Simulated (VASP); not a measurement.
# RbLuSe2 (R-3m) in VASP: single point with PBEsol

Aim: the single point of RbLuSe2 with PBEsol.

All numbers are computed with VASP 6.6.1; they aren't measurements. Logs are shortened: lines on timing, memory, paths and dates and some standing lists are left out, and cuts for length are marked.

### Step 1. The cell of the first run

Symmetry: R-3m, No. 166, trigonal system. Conventional cell: a = 4.092 Å, b = 4.092 Å, c = 23.534 Å, α = 90.00°, β = 90.00°, γ = 120.00°. Rb (site symmetry -3m) has 6 Se at 3.37 Å and 6 Rb at 4.09 Å within 4.4 Å. Lu (site symmetry -3m) has 6 Se at 2.81 Å within 3.7 Å. Within 3.7 Å of Se (site symmetry 3m) lie 3 Lu at 2.81 Å and 3 Rb at 3.37 Å.

### Step 2. Single point, PBEsol

The input, INCAR:

```
PREC     = Accurate       # precision mode
ENCUT    = 520            # plane-wave cutoff, eV
EDIFF    = 1E-7           # SCF threshold, eV
ISMEAR   = -1             # smearing method
SIGMA    = 0.08           # smearing width, eV
LREAL    = F              # projectors in reciprocal space
LASPH    = T              # aspherical terms in the spheres
NELM     = 100            # most SCF steps
ALGO     = Normal         # electronic algorithm
ISIF     = 2              # what is computed and relaxed
LWAVE    = F              # write WAVECAR
LCHARG   = F              # write CHGCAR
GGA      = PS             # functional
NBANDS   = 31             # bands
```

The input, KPOINTS:

```
Automatic mesh
0
Gamma
  8 8 8
```

The input, POSCAR:

```
RbLuSe2
1.0
    2.0460689346      1.1812984501      7.8446355318
   -2.0460689346      1.1812984501      7.8446355318
    0.0000000000     -2.3625969003      7.8446355318
Rb Lu Se
1 1 2
Direct
    0.0000000000      0.0000000000      0.0000000000
    0.5000000000      0.5000000000      0.5000000000
    0.2314315128      0.2314315128      0.2314315128
    0.7685684872      0.7685684872      0.7685684872
```

Potentials or basis: VASP PAW PBE potentials, release 64 (Rb_sv, Lu, Se).

Started as:

```
$ cat potpaw_PBE.64/Rb_sv/POTCAR potpaw_PBE.64/Lu/POTCAR potpaw_PBE.64/Se/POTCAR > POTCAR
$ mpirun -np 1 vasp_std > vasp.out
```

OUTCAR:

```text
PREC = Accurate
   ENCUT = 520
   EDIFF = 1E-7
   ISMEAR = -1
   LREAL = F
   LASPH = T
   NELM = 100
   ISIF = 2
   GGA = PS

 ion  position               nearest neighbor table
   1  0.000  0.000  0.000-   4 3.37   3 3.37   4 3.37   4 3.37   3 3.37   3 3.37   2 4.58   2 4.58
                             2 4.58   2 4.58   2 4.58   2 4.58
   2  0.500  0.500  0.500-   3 2.81   4 2.81   3 2.81   3 2.81   4 2.81   4 2.81   1 4.58   1 4.58
                             1 4.58   1 4.58   1 4.58   1 4.58
   3  0.231  0.231  0.231-   2 2.81   2 2.81   2 2.81   1 3.37   1 3.37   1 3.37
   4  0.769  0.769  0.769-   2 2.81   2 2.81   2 2.81   1 3.37   1 3.37   1 3.37

  LATTYP: Found a trigonal (rhomboedric) cell.
 ALAT       =     8.1926900796
 COS(alpha) =     0.8752566318

  Lattice vectors:

 A1 = (   2.0460689346,   1.1812984501,   7.8446355318)
 A2 = (  -2.0460689346,   1.1812984501,   7.8446355318)
 A3 = (   0.0000000000,  -2.3625969003,   7.8446355318)

Analysis of symmetry for initial positions (statically):
=====================================================================
 Subroutine PRICEL returns:
 Original cell was already a primitive cell.

 Routine SETGRP: Setting up the symmetry group for a
 trigonal (rhombohedral) supercell.

 Subroutine GETGRP returns: Found 12 space group operations
 (whereof 12 operations were pure point group operations)
 out of a pool of 12 trial point group operations.

The static configuration has the point symmetry D_3d.

Analysis of symmetry for dynamics (positions and initial velocities):
=====================================================================
 Subroutine PRICEL returns:
 Original cell was already a primitive cell.

 Routine SETGRP: Setting up the symmetry group for a
 trigonal (rhombohedral) supercell.

 Subroutine GETGRP returns: Found 12 space group operations
 (whereof 12 operations were pure point group operations)
 out of a pool of 12 trial point group operations.

The dynamic configuration has the point symmetry D_3d.

 Subroutine INISYM returns: Found 12 space group operations
 (whereof 12 operations are pure point group operations),
 and found     1 'primitive' translations

----------------------------------------------------------------------------------------

                                     Primitive cell

  volume of cell :     113.7638

[... 85 lines left out ...]
   ICHARG =      2    charge: 1-file 2-atom 10-const
   ISPIN  =      1    spin polarized calculation?
   LNONCOLLINEAR =      F non collinear calculations
   LSORBIT =      F    spin-orbit coupling
   LASPH  =      T    aspherical Exc in radial PAW
   ENCUT  =  520.0 eV  38.22 Ry    6.18 a.u.  15.23 15.23 15.23*2*pi/ulx,y,z
   NELM   =    100;   NELMIN=  2; NELMDL= -5     # of ELM steps
   EDIFF  = 0.1E-06   stopping-criterion for ELM
   LREAL  =      F    real-space projection
   EDIFFG = 0.1E-05   stopping-criterion for IOM
   NSW    =      0    number of steps for IOM
   IBRION =     -1    ionic relax: 0-MD 1-quasi-New 2-CG
   NFREE  =      0    steps in history (QN), initial steepest desc. (CG)
   ISIF   =      2    stress and relaxation
   ISYM   =      2    0-nonsym 1-usesym 2-fastsym
   POTIM  = 0.5000    time-step for ionic-motion
   TEBEG  =    0.0;   TEEND  =   0.0 temperature during run
   PSTRESS=    0.0 pullay stress
   NELECT =      46.0000    total number of electrons
   NUPDOWN=      -1.0000    fix difference up-down
   EMIN   =  10.00;   EMAX   =-10.00  energy-range for DOS
   EFERMI =   0.00;   METHOD = LEGACY
   ISMEAR =    -1;   SIGMA  =   0.08  broadening in eV -4-tet -1-fermi 0-gaus
   EFERMI_NEDOS =   21; number of points for ismear=-14 and -15
   IALGO  =     38    algorithm
   IMIX   =      4    mixing-type and parameters
     AMIX     =   0.40;   BMIX     =  1.00
     AMIX_MAG =   1.60;   BMIX_MAG =  1.00
  volume/ion in A,a.u.               =      28.44       191.93
  Fermi-wavevector in a.u.,A,eV,Ry     =   1.210578  2.287661 19.939328  1.465499
  Thomas-Fermi vector in A             =   2.346120
   LORBIT       =      0    0 simple, 1 ext, 2 COOP (PROOUT), +10 PAW based schemes
   GGA     = PS    functional components
   LHFCALC =     F    Hartree Fock is set to
   AEXX    =    0.0000 exact exchange contribution
   IVDW    =     0    specifies the selected vdW correction
   LEPSILON=     F    determine dielectric tensor
   LRPA    =     F    only Hartree local field effects (RPA)
 non-spin polarized calculation
  energy-cutoff  :      520.00
  volume of cell :      113.76
 maximum number of plane-waves:      3089
 NGX is ok and might be reduce to    64
   NGX = 31   NGY = 31   NGZ = 31

 number of electron      46.0000000 magnetization

 Free energy of the ion-electron system (eV)
  ---------------------------------------------------
  ext. energy  EPLUGINS =         0.00000000
  ---------------------------------------------------
  free energy    TOTEN  =       -20.40834720 eV

  energy without entropy =      -20.40834575  energy(sigma->0) =      -20.40834648

 E-fermi :   2.5602     XC(G=0):  -9.3375

 val. band max:        1.6812076925   @ k =   0.0000   0.0000   0.0000
 cond. band min:       3.4271508802   @ k =   0.5000   0.5000   0.0000
 fundamental gap:      1.7459431878
 Fermi energy:         2.5602467756

 k-point     1 :       0.0000    0.0000    0.0000
  band No.  band energies     occupation
      1     -53.8276      2.00000
      2     -24.6346      2.00000
      3     -24.5395      2.00000
      4     -24.4631      2.00000
      5     -24.4631      2.00000
      6     -10.5730      2.00000
[... 805 lines left out ...]
     30       7.1427      0.00000
     31       7.6650      0.00000

 [... further k-points ...]
[... 5 lines left out ...]
  --------------------------------------------------------------------------------------
  -------------------------------------------------------------------------------------
  Total        0.1361023      0.1361023      0.1382495      0.0000000     -0.0000000      0.0000000
  in kB        1.9167795      1.9167795      1.9470188      0.0000000     -0.0000000      0.0000000
  external PRESSURE =       1.9268593 kB  Pullay stress =       0.0000000 kB

 VOLUME and BASIS-vectors are now :
 -----------------------------------------------------------------------------
  energy-cutoff  :      520.00
  volume of cell :      113.76
      direct lattice vectors                 reciprocal lattice vectors
     2.046068935  1.181298450  7.844635532     0.244371043  0.141087688  0.042491883
    -2.046068935  1.181298450  7.844635532    -0.244371043  0.141087688  0.042491883
     0.000000000 -2.362596900  7.844635532     0.000000000 -0.282175375  0.042491883

 POSITION                                       TOTAL-FORCE (eV/Angst)
 -----------------------------------------------------------------------------------
      0.00000      0.00000      0.00000        -0.000000     -0.000000      0.000000
      0.00000     -0.00000     11.76695         0.000000     -0.000000      0.000000
      0.00000     -0.00000      5.44649         0.000000     -0.000000      0.021342
      0.00000     -0.00000     18.08742         0.000000      0.000000     -0.021342
 -----------------------------------------------------------------------------------
    total drift:                                0.000000      0.000000     -0.000000

  FREE ENERGIE OF THE ION-ELECTRON SYSTEM (eV)
  ---------------------------------------------------
  free  energy   TOTEN  =       -20.4083472043 eV

  energy  without entropy=      -20.4083457488  energy(sigma->0) =      -20.40834648
```

stdout:

```text
POSCAR found type information on POSCAR RbLuSe
 POSCAR found :  3 types and       4 ions
 scaLAPACK will be used
 -----------------------------------------------------------------------------
|                                                                             |
|                                                                             |
|     You enforced a specific xc type in the INCAR file but a different       |
|     I HOPE YOU KNOW WHAT YOU ARE DOING!                                     |
|                                                                             |
 -----------------------------------------------------------------------------

 LDA part: xc-table for (Slater+PW92), standard interpolation
 POSCAR, INCAR and KPOINTS ok, starting setup
 FFT: planning ... GRIDC
 FFT: planning ... GRID_SOFT
 FFT: planning ... GRID
 WAVECAR not read
 entering main loop
```

Run time: 28 min. Hardware: 1 thread of Intel Xeon 8259CL, shared host; peak memory 0.74 GiB.

Results:

```
Free energy            : -20.4083 eV
Pressure               : 0.2 GPa
Largest force          : 0.021 eV/Å
Band gap on the k mesh : 1.75 eV (least direct gap 2.53 eV)
```

Forces in eV/Å, atoms in the order of the input:
```
Rb   0.000  0.000  0.000
Lu   0.000  0.000  0.000
Se   0.000  0.000  0.021
Se   0.000  0.000 -0.021
```

Caveat: the PAW data sets were made with another functional, which shifts forces and pressure a little; spin-orbit coupling is left out, which moves the levels of the heavy elements. A k mesh can miss the band edges.
